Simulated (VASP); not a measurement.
# Si (P1) in VASP: single point with LDA

Aim: the single point of Si with LDA.

Everything below comes from runs of VASP 6.6.1. Logs are shortened: lines on timing, memory, paths and dates and some standing lists are left out, and cuts for length are marked.

**1. The cell of the first run**

The typed cell holds 8 atoms: a = 5.165 Å, b = 5.148 Å, c = 5.367 Å, α = 90.34°, β = 89.62°, γ = 56.71°.

**2. Single point, LDA (atoms moved at random and the cell strained at random)**

Input file INCAR:

```
SYSTEM = Si
  PREC = Accurate
  ENCUT = 520
  EDIFF = 1E-7
  ISMEAR = 0
  SIGMA = 0.15
  LREAL = .False.
  LASPH = .True.
  NELM = 100
  ALGO = Normal
  ISIF = 2
  LWAVE = .False.
  LCHARG = .False.
  NBANDS = 26
```

Input file KPOINTS:

```
regular mesh
0
Gamma
  8 8 6
  0 0 0
```

Input file POSCAR:

```
Si
1.0
    4.5429959107     -2.4582679524      0.0171240269
    4.5331023392      2.4397700777     -0.0154074703
    0.0010044963     -0.0355928701      5.3671958406
Si
8
Direct
    0.4872133016      0.5031385471      0.7663348787
    0.5017759435      0.5021616847      0.2424806073
    1.0082174847     -0.0051031264      0.2743139358
    0.0006116291      1.0086098654      0.7301228972
    0.7170023544      0.7313552475      0.4948574602
    0.2237042292      0.2264387745     -0.0147192616
    0.2845831582      0.2658471134      0.5037023669
    0.7768918992      0.7675518938      0.0029071154
```

Potentials or basis: VASP PAW LDA potentials, release 64 (Si).

Command:

```
cat potpaw_LDA.64/Si/POTCAR > POTCAR
mpirun -np 1 vasp_std > vasp.out
```

OUTCAR:

```text
SYSTEM = Si
   PREC = Accurate
   ENCUT = 520
   EDIFF = 1E-7
   ISMEAR = 0
   LREAL = .False.
   LASPH = .True.
   NELM = 100
   ISIF = 2

 ion  position               nearest neighbor table
   1  0.487  0.503  0.766-   4 2.44   7 2.44   4 2.48   5 2.54   2 2.56   6 2.72   2 2.81   8 2.82

   2  0.502  0.502  0.242-   3 2.42   5 2.43   7 2.49   3 2.49   1 2.56   8 2.77   1 2.81   6 2.87

   3  0.008  0.995  0.274-   2 2.42   4 2.45   2 2.49   8 2.54   6 2.55   7 2.77   5 2.78   4 2.92

   4  0.001  0.009  0.730-   6 2.43   1 2.44   3 2.45   1 2.48   8 2.57   7 2.74   5 2.84   3 2.92

   5  0.717  0.731  0.495-   7 2.41   2 2.43   1 2.54   7 2.58   8 2.68   8 2.76   3 2.78   4 2.84

   6  0.224  0.226  0.985-   4 2.43   8 2.46   8 2.52   3 2.55   7 2.62   1 2.72   7 2.82   2 2.87

   7  0.285  0.266  0.504-   5 2.41   1 2.44   2 2.49   5 2.58   6 2.62   4 2.74   3 2.77   6 2.82

   8  0.777  0.768  0.003-   6 2.46   6 2.52   3 2.54   4 2.57   5 2.68   5 2.76   2 2.77   1 2.82

  LATTYP: Found a triclinic cell.
 ALAT       =     4.8981560536
 B/A-ratio  =     1.0510043497
 C/A-ratio  =     1.0957825542
 COS(alpha) =     0.0059708583
 COS(beta)  =     0.0132730645
 COS(gamma) =     0.4721572031

  Lattice vectors:

 A1 = (  -0.0098935715,   4.8980380301,  -0.0325314972)
 A2 = (   4.5331023392,   2.4397700777,  -0.0154074703)
 A3 = (  -0.0010044963,   0.0355928701,  -5.3671958406)

Analysis of symmetry for initial positions (statically):
=====================================================================
 Subroutine PRICEL returns:
 Original cell was already a primitive cell.

 Routine SETGRP: Setting up the symmetry group for a
 triclinic supercell.

 Subroutine GETGRP returns: Found  1 space group operations
 (whereof  1 operations were pure point group operations)
 out of a pool of  2 trial point group operations.

The static configuration has the point symmetry C_1 .

Analysis of symmetry for dynamics (positions and initial velocities):
=====================================================================
 Subroutine PRICEL returns:
 Original cell was already a primitive cell.

 Routine SETGRP: Setting up the symmetry group for a
 triclinic supercell.

 Subroutine GETGRP returns: Found  1 space group operations
 (whereof  1 operations were pure point group operations)
 out of a pool of  2 trial point group operations.

The dynamic configuration has the point symmetry C_1 .

 Subroutine INISYM returns: Found  1 space group operations
 (whereof  1 operations are pure point group operations),
 and found     1 'primitive' translations

----------------------------------------------------------------------------------------

                                     Primitive cell

  volume of cell :     119.2938

  direct lattice vectors                    reciprocal lattice vectors
     4.542995911 -2.458267952  0.017124027     0.109764094 -0.203950787 -0.001373054
     4.533102339  2.439770078 -0.015407470     0.110595827  0.204395638  0.001334763
     0.001004496 -0.035592870  5.367195841    -0.000032718  0.001237458  0.186325245

  length of vectors
     5.165480268  5.147983318  5.367313951     0.231615986  0.232402228  0.186329357

  position of ions in fractional coordinates (direct lattice)
     0.487213302  0.503138547  0.766334879
     0.501775944  0.502161685  0.242480607
     0.008217485  0.994896874  0.274313936
     0.000611629  0.008609865  0.730122897
     0.717002354  0.731355247  0.494857460
     0.223704229  0.226438774  0.985280738
     0.284583158  0.265847113  0.503702367
     0.776891899  0.767551894  0.002907115

  ion indices of the primitive-cell ions
   primitive index   ion index
                 1           1
                 2           2
                 3           3
                 4           4
                 5           5
                 6           6
                 7           7
                 8           8

----------------------------------------------------------------------------------------

 KPOINTS: regular mesh

Automatic generation of k-mesh.
 Grid dimensions read from file:
 generate k-points for:    8    8    6

 Generating k-lattice:

  Cartesian coordinates                     Fractional coordinates (reciprocal lattice)
     0.013720512 -0.025493848 -0.000171632     0.125000000  0.000000000  0.000000000
     0.013824478  0.025549455  0.000166845     0.000000000  0.125000000  0.000000000
    -0.000005453  0.000206243  0.031054207     0.000000000 -0.000000000  0.166666667

  Length of vectors
     0.028951998  0.029050278  0.031054893

  Shift w.r.t. Gamma in fractional coordinates (k-lattice)
     0.000000000  0.000000000  0.000000000

 Subroutine IBZKPT returns following result:
 ===========================================

 Found    196 irreducible k-points:

 Following reciprocal coordinates:
            Coordinates               Weight
  0.000000  0.000000  0.000000      1.000000
  0.125000 -0.000000  0.000000      2.000000
  0.250000 -0.000000  0.000000      2.000000
  0.375000 -0.000000  0.000000      2.000000
  0.500000 -0.000000  0.000000      1.000000
 -0.000000  0.125000  0.000000      2.000000
[... 16 lines left out ...]
  0.125000  0.375000  0.000000      2.000000
  0.250000  0.375000  0.000000      2.000000
 [... further k-points ...]
   k-points           NKPTS =    196   k-points in BZ     NKDIM =    196   number of bands    NBANDS=     26
   number of dos      NEDOS =    301   number of ions     NIONS =      8
   total plane-waves  NPLWV =  64000
   dimension x,y,z NGX =    40 NGY =   40 NGZ =   40
   dimension x,y,z NGXF=    80 NGYF=   80 NGZF=   80
   ions per type =               8
   NGX,Y,Z   is equivalent  to a cutoff of  12.87, 12.92, 12.39 a.u.
   NGXF,Y,Z  is equivalent  to a cutoff of  25.75, 25.83, 24.78 a.u.
 SYSTEM =  Si
   PREC   = accura    normal or accurate (medium, high low for compatibility)
   ISTART =      0    job   : 0-new  1-cont  2-samecut
   ICHARG =      2    charge: 1-file 2-atom 10-const
   ISPIN  =      1    spin polarized calculation?
   LNONCOLLINEAR =      F non collinear calculations
   LSORBIT =      F    spin-orbit coupling
   LASPH  =      T    aspherical Exc in radial PAW
   ENCUT  =  520.0 eV  38.22 Ry    6.18 a.u.   9.60  9.57  9.98*2*pi/ulx,y,z
   NELM   =    100;   NELMIN=  2; NELMDL= -5     # of ELM steps
   EDIFF  = 0.1E-06   stopping-criterion for ELM
   LREAL  =      F    real-space projection
   EDIFFG = 0.1E-05   stopping-criterion for IOM
   NSW    =      0    number of steps for IOM
   IBRION =     -1    ionic relax: 0-MD 1-quasi-New 2-CG
   NFREE  =      0    steps in history (QN), initial steepest desc. (CG)
   ISIF   =      2    stress and relaxation
   ISYM   =      2    0-nonsym 1-usesym 2-fastsym
   POTIM  = 0.5000    time-step for ionic-motion
   TEBEG  =    0.0;   TEEND  =   0.0 temperature during run
   PSTRESS=    0.0 pullay stress
   NELECT =      32.0000    total number of electrons
   NUPDOWN=      -1.0000    fix difference up-down
   EMIN   =  10.00;   EMAX   =-10.00  energy-range for DOS
   EFERMI =   0.00;   METHOD = LEGACY
   ISMEAR =     0;   SIGMA  =   0.15  broadening in eV -4-tet -1-fermi 0-gaus
   EFERMI_NEDOS =   21; number of points for ismear=-14 and -15
   IALGO  =     38    algorithm
   IMIX   =      4    mixing-type and parameters
     AMIX     =   0.40;   BMIX     =  1.00
     AMIX_MAG =   1.60;   BMIX_MAG =  1.00
  volume/ion in A,a.u.               =      14.91       100.63
  Fermi-wavevector in a.u.,A,eV,Ry     =   1.055809  1.995191 15.166871  1.114734
  Thomas-Fermi vector in A             =   2.191022
   LORBIT       =      0    0 simple, 1 ext, 2 COOP (PROOUT), +10 PAW based schemes
   GGA     = CA    functional components
   LHFCALC =     F    Hartree Fock is set to
   AEXX    =    0.0000 exact exchange contribution
   IVDW    =     0    specifies the selected vdW correction
   LEPSILON=     F    determine dielectric tensor
   LRPA    =     F    only Hartree local field effects (RPA)
 non-spin polarized calculation
 Gauss-broadening in eV      SIGMA  =   0.15
  energy-cutoff  :      520.00
  volume of cell :      119.29
 maximum number of plane-waves:      3234
 NGX is ok and might be reduce to    40
   NGX = 19   NGY = 19   NGZ = 19

 number of electron      31.9999999 magnetization

 Free energy of the ion-electron system (eV)
  ---------------------------------------------------
  ext. energy  EPLUGINS =         0.00000000
  ---------------------------------------------------
  free energy    TOTEN  =       -45.83149185 eV

  energy without entropy =      -45.79961235  energy(sigma->0) =      -45.81555210

 E-fermi :   9.4066     XC(G=0): -11.0745

 val. band max:        9.4050734805   @ k =  -0.1250   0.3750   0.3333
 cond. band min:       9.4139608454   @ k =  -0.3750   0.2500   0.5000
 fundamental gap:      0.0088873649
 Fermi energy:         9.4065625708

 k-point     1 :       0.0000    0.0000    0.0000
  band No.  band energies     occupation
      1      -4.5205      2.00000
      2       0.2833      2.00000
      3       0.4343      2.00000
      4       1.9817      2.00000
      5       2.1135      2.00000
      6       2.3504      2.00000
[... 18 lines left out ...]
     25      15.7258      0.00000
     26      17.0348      0.00000

 k-point     2 :       0.1250   -0.0000    0.0000
  band No.  band energies     occupation
      1      -4.4014      2.00000
      2       0.3597      2.00000
      3       0.5349      2.00000
      4       1.1639      2.00000
      5       1.5628      2.00000
      6       2.0119      2.00000
[... 18 lines left out ...]
     25      15.5091      0.00000
     26      16.0561      0.00000

 k-point     3 :       0.2500   -0.0000    0.0000
  band No.  band energies     occupation
      1      -4.0450      2.00000
      2      -0.3600      2.00000
      3       0.7604      2.00000
      4       0.9114      2.00000
      5       1.1307      2.00000
      6       1.4818      2.00000
[... 18 lines left out ...]
     25      15.2800      0.00000
     26      15.9835      0.00000

 k-point     4 :       0.3750   -0.0000    0.0000
  band No.  band energies     occupation
      1      -3.4554      2.00000
      2      -1.5802      2.00000
      3       0.8334      2.00000
      4       0.9645      2.00000
      5       1.3974      2.00000
      6       1.5451      2.00000
[... 18 lines left out ...]
     25      14.8448      0.00000
     26      15.0929      0.00000

 k-point     5 :       0.5000   -0.0000    0.0000
  band No.  band energies     occupation
      1      -2.7310      2.00000
      2      -2.5234      2.00000
      3       0.7959      2.00000
      4       0.8228      2.00000
      5       2.0741      2.00000
      6       2.1776      2.00000
[... 18 lines left out ...]
     25      14.4248      0.00000
     26      14.5110      0.00000

 k-point     6 :      -0.0000    0.1250    0.0000
  band No.  band energies     occupation
      1      -4.4003      2.00000
      2       0.3792      2.00000
      3       0.5344      2.00000
      4       1.1409      2.00000
      5       1.5495      2.00000
      6       2.0152      2.00000
[... 427 lines left out ...]
 k-point    21 :      -0.1250    0.2500    0.0000
  band No.  band energies     occupation
      1      -3.6636      2.00000
      2      -0.9311      2.00000
      3      -0.0958      2.00000
      4       1.1786      2.00000
      5       1.3309      2.00000
      6       2.2281      2.00000
[... 18 lines left out ...]
     25      14.6966      0.00000
     26      14.8394      0.00000

 k-point    22 :      -0.0000    0.3750    0.0000
  band No.  band energies     occupation
      1      -3.4438      2.00000
      2      -1.5642      2.00000
      3       0.7839      2.00000
      4       0.8838      2.00000
      5       1.4383      2.00000
      6       1.5680      2.00000
[... 18 lines left out ...]
     25      14.8742      0.00000
     26      15.2252      0.00000

 k-point    23 :       0.1250    0.3750    0.0000
  band No.  band energies     occupation
      1      -3.7135      2.00000
      2      -0.8590      2.00000
      3      -0.2665      2.00000
      4       1.0483      2.00000
      5       1.2248      2.00000
      6       2.5663      2.00000
[... 18 lines left out ...]
     25      14.6682      0.00000
     26      14.7765      0.00000

 k-point    24 :       0.2500    0.3750    0.0000
  band No.  band energies     occupation
      1      -3.7482      2.00000
      2      -1.1649      2.00000
      3       0.0250      2.00000
      4       1.0178      2.00000
      5       1.1674      2.00000
      6       3.4668      2.00000
[... 18 lines left out ...]
     25      14.2510      0.00000
     26      14.3129      0.00000

 [... further k-points ...]
[... 5 lines left out ...]
  --------------------------------------------------------------------------------------
  -------------------------------------------------------------------------------------
  Total        0.7627163     -0.7460066     -1.3407460      0.1901676      0.7557593      0.5643005
  in kB       10.2436737    -10.0192548    -18.0069113      2.5540498     10.1502380      7.5788473
  external PRESSURE =      -5.9274975 kB  Pullay stress =       0.0000000 kB

 VOLUME and BASIS-vectors are now :
 -----------------------------------------------------------------------------
  energy-cutoff  :      520.00
  volume of cell :      119.29
      direct lattice vectors                 reciprocal lattice vectors
     4.542995911 -2.458267952  0.017124027     0.109764094 -0.203950787 -0.001373054
     4.533102339  2.439770078 -0.015407470     0.110595827  0.204395638  0.001334763
     0.001004496 -0.035592870  5.367195841    -0.000032718  0.001237458  0.186325245

 POSITION                                       TOTAL-FORCE (eV/Angst)
 -----------------------------------------------------------------------------------
      4.49496      0.00257      4.11366         0.213234     -0.189100      0.485961
      4.55616     -0.01697      1.30230        -0.151464     -0.185674     -0.572719
      4.54758      2.39736      1.45711        -0.051935      0.250887     -0.091221
      0.04254     -0.00648      3.91859        -0.375107      0.077628     -0.040363
      6.57314      0.00414      2.65701         0.286408     -0.431118      0.156301
      2.04375     -0.03254      5.28854         0.205977     -0.132502      0.328489
      2.49848     -0.06890      2.70425        -0.237207      0.427256     -0.206767
      7.00881     -0.03726      0.01708         0.110094      0.182623     -0.059683
 -----------------------------------------------------------------------------------
    total drift:                                0.000012     -0.000001     -0.000069

  FREE ENERGIE OF THE ION-ELECTRON SYSTEM (eV)
  ---------------------------------------------------
  free  energy   TOTEN  =       -45.8314918453 eV

  energy  without entropy=      -45.7996123530  energy(sigma->0) =      -45.81555210
```

Wall time 11 min (1 thread of Oxide Virtual Turin-like, shared host); peak memory 0.45 GiB.

What came out:

* Free energy: -45.8315 eV
* Pressure: -0.6 GPa
* Largest force: 0.621 eV/Å
* Band gap on the k mesh: zero (band 16 reaches 10.73 eV, above the bottom of band 17 at 7.45 eV)

Forces on the atoms (eV/Å):
```
Si   0.213 -0.189  0.486
Si  -0.151 -0.186 -0.573
Si  -0.052  0.251 -0.091
Si  -0.375  0.078 -0.040
Si   0.286 -0.431  0.156
Si   0.206 -0.133  0.328
Si  -0.237  0.427 -0.207
Si   0.110  0.183 -0.060
```

Levels at points of the mesh, in eV from the Fermi level:
| k point | band 13 | band 14 | band 15 | band 16 | band 17 | band 18 | band 19 | band 20 |
| --- | --- | --- | --- | --- | --- | --- | --- | --- |
| (0.00, 0.00, 0.00) | -2.40 | -2.22 | -2.19 | -2.01 | -1.95 | -1.79 | -1.70 | 1.31 |
| (0.50, 0.00, 0.00) | -2.07 | -1.97 | -0.49 | -0.38 | 2.10 | 2.26 | 2.31 | 2.39 |
| (0.00, 0.50, 0.00) | -2.10 | -1.94 | -0.54 | -0.41 | 2.09 | 2.31 | 2.49 | 2.58 |
| (0.50, 0.50, 0.00) | -2.56 | -1.84 | -1.60 | 0.52 | 1.17 | 1.45 | 1.90 | 2.61 |
| (0.00, 0.00, 0.50) | -4.21 | -4.08 | -2.87 | -2.72 | 2.71 | 2.83 | 3.07 | 3.33 |
| (0.50, 0.00, 0.50) | -1.17 | -0.89 | -0.05 | 0.01 | 0.17 | 0.30 | 0.38 | 0.59 |
| (0.00, 0.50, 0.50) | -1.20 | -0.82 | -0.02 | 0.09 | 0.17 | 0.31 | 0.38 | 0.51 |
| (0.50, 0.50, 0.50) | -1.28 | -1.13 | -1.07 | -1.03 | -0.63 | -0.35 | 1.90 | 1.94 |

Caveat: the cell differs from its parent crystal (atoms moved at random and the cell strained at random).
